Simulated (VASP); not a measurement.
# HfS2: structure and properties in VASP, part 2 of 2

What structure and properties does PBEsol give HfS2, and how near are they to the measured ones? The start is a computed cell from the Materials Project.

VASP 6.6.1; PBEsol; plane waves and PAW (Hf_pv, S).

So far, gap on the k-mesh (eV): step 2 (full relaxation (PBEsol)) 1.00; step 4 (density, ELF and potential (PBEsol)) 1.00; step 6 (density of states (PBEsol)) 0.964. The relaxed cell has a = 3.590, c = 5.925 Å (conventional setting).

**7. Zone-centre phonons (PBEsol)**

Zone-centre modes test whether the atoms sit at a minimum within this cell. IBRION = 8 takes the force constants from linear response, which needs tightly converged orbitals.

INCAR

```
SYSTEM = HfS2
PREC = Accurate
ENCUT = 400
EDIFF = 1E-08
NELM = 100
ISMEAR = 0
SIGMA = 0.05
LREAL = .FALSE.
ALGO = Normal
GGA = PS
NBANDS = 17
LASPH = .TRUE.
LORBIT = 11
LWAVE = .FALSE.
LCHARG = .FALSE.
KPAR = 2
IBRION = 8
LEPSILON = .TRUE.
ISIF = 2
```

POSCAR

```
HfS2
1.0
    3.5899628157      0.0000000000      0.0000000000
   -1.7949814079      3.1089989970      0.0000000000
    0.0000000000      0.0000000000      5.9246702216
Hf S
1 2
Direct
    0.0000000000      0.0000000000      0.0000000000
    0.6666666700      0.3333333300      0.7559749979
    0.3333333300      0.6666666700      0.2440250021
```

KPOINTS

```
Automatic mesh
0
Gamma
14 14 8
0 0 0
```

Potentials, in the order of the species: Hf_pv and S (PBE family, release 64).

On the command line:

```sh
mpirun -np 2 vasp_std
```

Run time: 24 min. Hardware: 2 MPI ranks of Intel Xeon Platinum 8375C at 2.90GHz (Ice Lake), shared host; peak memory 2.5 GiB.

Energies printed during the response cycles are not total energies of the cell.

This step gave:

```
bands                          : 17
irreducible k-points           : 168
pressure of the cell           : -0.06653 GPa
largest force of the cell      : 0.007166 eV/Å
Fermi energy                   : 3.492 eV
valence top at k               : 0.07143, 0.07143, 0
conduction bottom at k         : 0.5, 0, 0.5
least direct gap at k          : 0, 0.2857, 0.25
gap on the k-mesh              : 0.9484 eV
least direct gap on the k-mesh : 1.780 eV
```

Electronic dielectric tensor with local fields:

```
10.82  0.00  0.00
 0.00 10.82  0.00
 0.00  0.00  5.35
```

Ionic part of the static dielectric tensor:

```
31.14  0.00  0.00
 0.00 31.14  0.00
 0.00  0.00  0.58
```

Born effective charge (e), principal values of the symmetric part by kind of site:

```csv
atom,atoms with these values,low,middle,high,mean
Hf1,1,1.87,6.80,6.80,5.15
S2,2,-3.40,-3.40,-0.93,-2.58
```

In full for S2:

```
-3.40  0.00  0.00
 0.00 -3.40  0.00
 0.00  0.00 -0.93
```

Lines of the infrared spectrum (strongest = 100):

```csv
position (cm⁻¹),lines merged,"squared mode dipole, relative"
153,2,100
259,2,0.0
306,1,3.8
325,1,0.0
```

Transverse limit, no LO-TO splitting. Modes at Γ, with each element's share of the kinetic energy:

```csv
mode,frequency (cm⁻¹),symmetry,IR,Hf %,S %
1,-0.1,acoustic,6.7e-7,73,27
2,-0.1,acoustic,6.7e-7,73,27
3,0.0,acoustic,2.3e-11,74,26
4,152.9,Eu,0.98,27,73
5,152.9,Eu,0.98,27,73
6,258.9,Eg,0,0,100
7,258.9,Eg,0,0,100
8,306.4,A2u,0.074,26,74
9,325.2,A1g,0,0,100
```

Displacements in mode 4 (152.9 cm⁻¹), the largest set to 1:
```
Hf1  0.18  0.36  0.00
S2  -0.50 -1.00  0.00
S3  -0.50 -1.00  0.00
```

Displacements in mode 9 (325.2 cm⁻¹), the largest set to 1:
```
Hf1  0.00  0.00  0.00
S2   0.00  0.00 -1.00
S3   0.00  0.00  1.00
```

The Born charges sum to zero; the printed set may have that rule imposed, so this is no test. By the characters of their eigenvectors the optical modes sort into (cm⁻¹) Raman active: Eg 259, A1g 325; infrared active: Eu 153, A2u 306. With a centre of inversion no mode is active in both.

**8. Response to an electric field (PBEsol)**

The response to a static field gives the electronic dielectric tensor and the Born charges. It needs tightly converged orbitals, hence the small EDIFF.

INCAR, as its differences from that of step 7:

```diff
@@ -6,3 +6,3 @@
 ISMEAR = 0
-SIGMA = 0.05
+SIGMA = 0.01
 LREAL = .FALSE.
@@ -16,4 +16,2 @@
 KPAR = 2
-IBRION = 8
 LEPSILON = .TRUE.
-ISIF = 2
```

POSCAR is that of step 7.

KPOINTS

```
Automatic mesh
0
Gamma
16 16 9
0 0 0
```

On the command line:

```sh
mpirun -np 2 vasp_std
```

Run time: 14 min. Hardware: 2 MPI ranks; peak memory 2.1 GiB; 29 min of CPU time.

This step gave:

```yaml
irreducible_k_points: 234
fermi_energy: 3.371 eV
pressure: -0.06671 GPa
valence_top_at_k: 0.0625, 0.0625, 0
conduction_bottom_at_k: 0.5, 0, 0.4444
least_direct_gap_at_k: 0, 0.25, 0.2222
gap_on_the_k_mesh: 0.9517 eV
least_direct_gap_on_the_k_mesh: 1.806 eV
```

Electronic dielectric tensor with local fields:

```
10.79  0.00  0.00
 0.00 10.79  0.00
 0.00  0.00  5.35
```

Born effective charge (e), principal values of the symmetric part by kind of site:

```csv
atom,atoms with these values,low,middle,high,mean
Hf1,1,1.87,6.79,6.79,5.15
S2,2,-3.40,-3.40,-0.93,-2.58
```

In full for Hf1:

```
6.79 0.00 0.00
0.00 6.79 0.00
0.00 0.00 1.87
```

The Born charges sum to zero; the printed set may have that rule imposed, so this is no test. The mean dielectric constant is 8.976 here and 8.996 on the 14×14×8 mesh of an earlier step, a measure of its convergence. Born charges and mode vectors give each infrared mode its dipole; summed over the modes, dipole squared over frequency squared adds 21.0 to the electronic 8.98, for a mean static constant of 29.9. The Born charge of S depends strongly on direction, from -3.40 to -0.93 e, beside a nominal -2.

**9. Independent-particle dielectric function (PBEsol)**

LOPTICS sums transitions from filled to empty bands. NBANDS is raised for it.

INCAR

```
SYSTEM = HfS2
PREC = Accurate
ENCUT = 400
EDIFF = 1E-06
NELM = 100
ISMEAR = 0
SIGMA = 0.05
LREAL = .FALSE.
ALGO = Normal
GGA = PS
NBANDS = 35
LASPH = .TRUE.
LORBIT = 11
LWAVE = .FALSE.
LCHARG = .FALSE.
KPAR = 2
LOPTICS = .TRUE.
NEDOS = 1500
CSHIFT = 0.1
```

POSCAR is that of step 8.

KPOINTS

```
Automatic mesh
0
Gamma
11 11 6
0 0 0
```

On the command line:

```sh
mpirun -np 2 vasp_std
```

Run time: 44 s. Hardware: 2 MPI ranks; peak memory 0.63 GiB.

These are independent-particle spectra without excitons or local fields, and fine structure depends on the mesh and on CSHIFT.

This step gave:

| Quantity | Value |
| --- | --- |
| bands | 35 |
| irreducible k-points | 84 |
| Fermi energy | 3.504 eV |
| pressure | -0.06209 GPa |
| valence top at k | 0.09091, 0, 0 |
| conduction bottom at k | 0.4545, 0, 0.5 |
| least direct gap at k | 0, 0.2727, 0.1667 |
| gap on the k-mesh | 0.9638 eV |
| least direct gap on the k-mesh | 1.811 eV |

The imaginary dielectric function has structure finer than the step of the table below, so its rows give means over 0.5 eV, whole bins alone (the curve runs from 0 to 25.0 eV). Peaks (eV: height): xx 2.36: 23.7, 6.39: 10.0; zz 2.31: 6.98, 3.21: 6.16, 4.16: 4.73, 6.00: 8.52, 7.07: 8.45, 8.83: 8.66.

Table of imaginary dielectric function by photon energy; means over each step:

```csv
photon energy (eV),xx,zz
0.5,0.128,0.0584
1.0,0.353,0.163
1.5,1.25,0.781
2.0,10.7,4.46
2.5,18.9,5.38
3.0,10.7,4.13
3.5,5.24,3.93
4.0,3.38,3.85
4.5,4.20,3.66
5.0,5.60,4.70
5.5,8.86,6.47
6.0,9.03,8.09
6.5,9.74,7.69
7.0,7.88,7.70
7.5,6.16,7.11
8.0,5.32,7.18
8.5,4.80,7.72
9.0,4.15,7.71
9.5,3.91,4.78
10.0,3.75,3.44
10.5,2.90,2.50
11.0,2.25,2.24
11.5,1.82,2.05
12.0,2.02,1.78
12.5,2.09,2.09
13.0,2.06,2.17
13.5,2.00,2.31
14.0,1.68,2.42
14.5,1.54,1.60
15.0,1.41,1.16
15.5,1.21,1.07
16.0,0.834,0.738
16.5,0.717,0.622
17.0,0.579,0.636
17.5,0.411,0.527
18.0,0.349,0.446
18.5,0.282,0.336
19.0,0.225,0.336
19.5,0.221,0.260
20.0,0.212,0.201
20.5,0.193,0.176
21.0,0.175,0.184
21.5,0.159,0.180
22.0,0.143,0.159
22.5,0.136,0.147
23.0,0.118,0.147
23.5,0.0986,0.113
24.0,0.0996,0.107
24.5,0.0779,0.0974
```

The real dielectric function by photon energy:

```csv
photon energy (eV),xx,zz
0,11.7,8.01
1,13.1,8.64
2,22.3,10.1
3,3.35,7.94
4,4.34,7.05
5,6.76,6.78
6,2.62,4.97
7,-1.45,3.19
8,-1.04,1.16
9,-0.959,-2.33
10,-1.38,-3.09
11,-1.52,-1.38
12,-0.636,-0.610
13,-0.514,-0.283
14,-0.896,-1.11
15,-0.810,-1.10
16,-0.840,-0.826
17,-0.638,-0.463
18,-0.350,-0.361
19,-0.105,-0.127
20,0.0657,0.0196
21,0.194,0.209
22,0.286,0.281
23,0.372,0.380
24,0.441,0.454
```

Its static limit, 10.5, stands beside 8.98 from the response with local fields; local fields, the finite band count and the meshes make the difference. The mean of ε2 over directions passes 5 % of its top at 1.54 eV, against a least direct gap of 1.81 eV on this mesh; what lies under the gap is the tail of the broadening by CSHIFT. The indirect gap (0.94 eV in the band run) doesn't show, since phonons are left out.

**10. What came out**

```
relaxed volume                                               : 22.04 Å³/atom
relaxed conventional cell a, b, c                            : 3.590, 3.590, 5.925 Å; angles 90.0, 90.0, 120.0°
space group after relaxing, within 0.02 Å                    : P-3m1 (No. 164)
band gap                                                     : 0.938 eV, indirect (least direct gap of that run 1.78 eV)
gap among the points of the DOS mesh alone, an upper bound   : 0.964 eV
highest zone-centre mode                                     : 325 cm⁻¹
static dielectric constant from modes and Born charges, mean : 29.9
electronic dielectric constant, mean                         : 8.98
strongest peak of ε2, mean over directions                   : 2.36 eV
ε1 at zero frequency, no local fields, mean                  : 10.5
```

**Reading.** With PBEsol, HfS2 relaxes to 22.04 Å³/atom in space group P-3m1 (held by the symmetry of the run) and has an indirect gap of 0.938 eV. Zone-centre phonons (PBEsol): The strongest infrared line lies at 153 cm⁻¹. Zone-centre phonons (PBEsol): The highest mode in this list at Γ, 325.2 cm⁻¹, is mostly motion of S (100 % of the kinetic energy). Response to an electric field (PBEsol): The principal values of the electronic dielectric tensor with local fields are 5.35, 10.79 and 10.79. Response to an electric field (PBEsol): Mean Born effective charge: Hf1 5.15, S2 -2.58 e. Experiment finds a gap of 1.96 eV (pmc:9565717); the computed 0.94 eV is not graded against it, since it lacks spin-orbit coupling or the sample's magnetic order. Spin-orbit coupling is left out, and with elements this heavy it would split and shift bands near the edges, and it can change the kind of a small gap. Modes at Γ alone can't show that the crystal is stable at other wave vectors, and the LO-TO splitting is not included. The bonds form layers, and without a dispersion term the spacing between them, and what depends on it, is unreliable. No search among competing phases was made, and a listed structure need not be the one stable at ambient conditions. All values are for a static lattice at zero temperature.

Comparison with the measured values:

```
                                      quantity  measured          PBEsol
                        lattice constant a (Å)      3.63  3.590 (-1.1 %)
                        lattice constant c (Å)      5.86  5.925 (+1.1 %)
     Raman mode, Eg (in-plane) at Gamma (cm⁻¹)     260.8    259 (-0.7 %)
Raman mode, A1g (out-of-plane) at Gamma (cm⁻¹)     337.4    325 (-3.6 %)
```

Measured values from pmc:9565717 (2022) and arxiv:2212.05924 (2022).

How well it matches: The lattice constant a is off by -1.1 %: fair agreement. The lattice constant c is off by +1.1 %: fair agreement. The Raman mode is off by -0.7 %: good agreement. The Raman mode is off by -3.6 %: fair agreement. The grades are ours: good and fair within 0.7 and 1.5 % for the lattice constant a, 0.8 and 2 % for the lattice constant c and 3 and 7 % for the Raman mode. Zero-point motion and thermal expansion (measured at up to 300 K) are not in the computed lattice constants and Raman mode.

[Lines on the potential files, build, host, timing and source positions are cut from VASP's logs without a mark.]

[Logs are printed without paths, hosts, clocks, repeated set-up lines and the standing remarks that a program may print on its own settings, such as how far it seeks lower states.]

[Hosts, paths, dates, database ids (printed as entryN), source tags and the programs' standing remarks are cut or masked in the printed files.]

[A measured line is paired with the nearest computed mode of its activity, which favours agreement.]

[In band tables of VASP the shares of atoms and orbitals are scaled to a sum of 1 inside the atoms' spheres.]
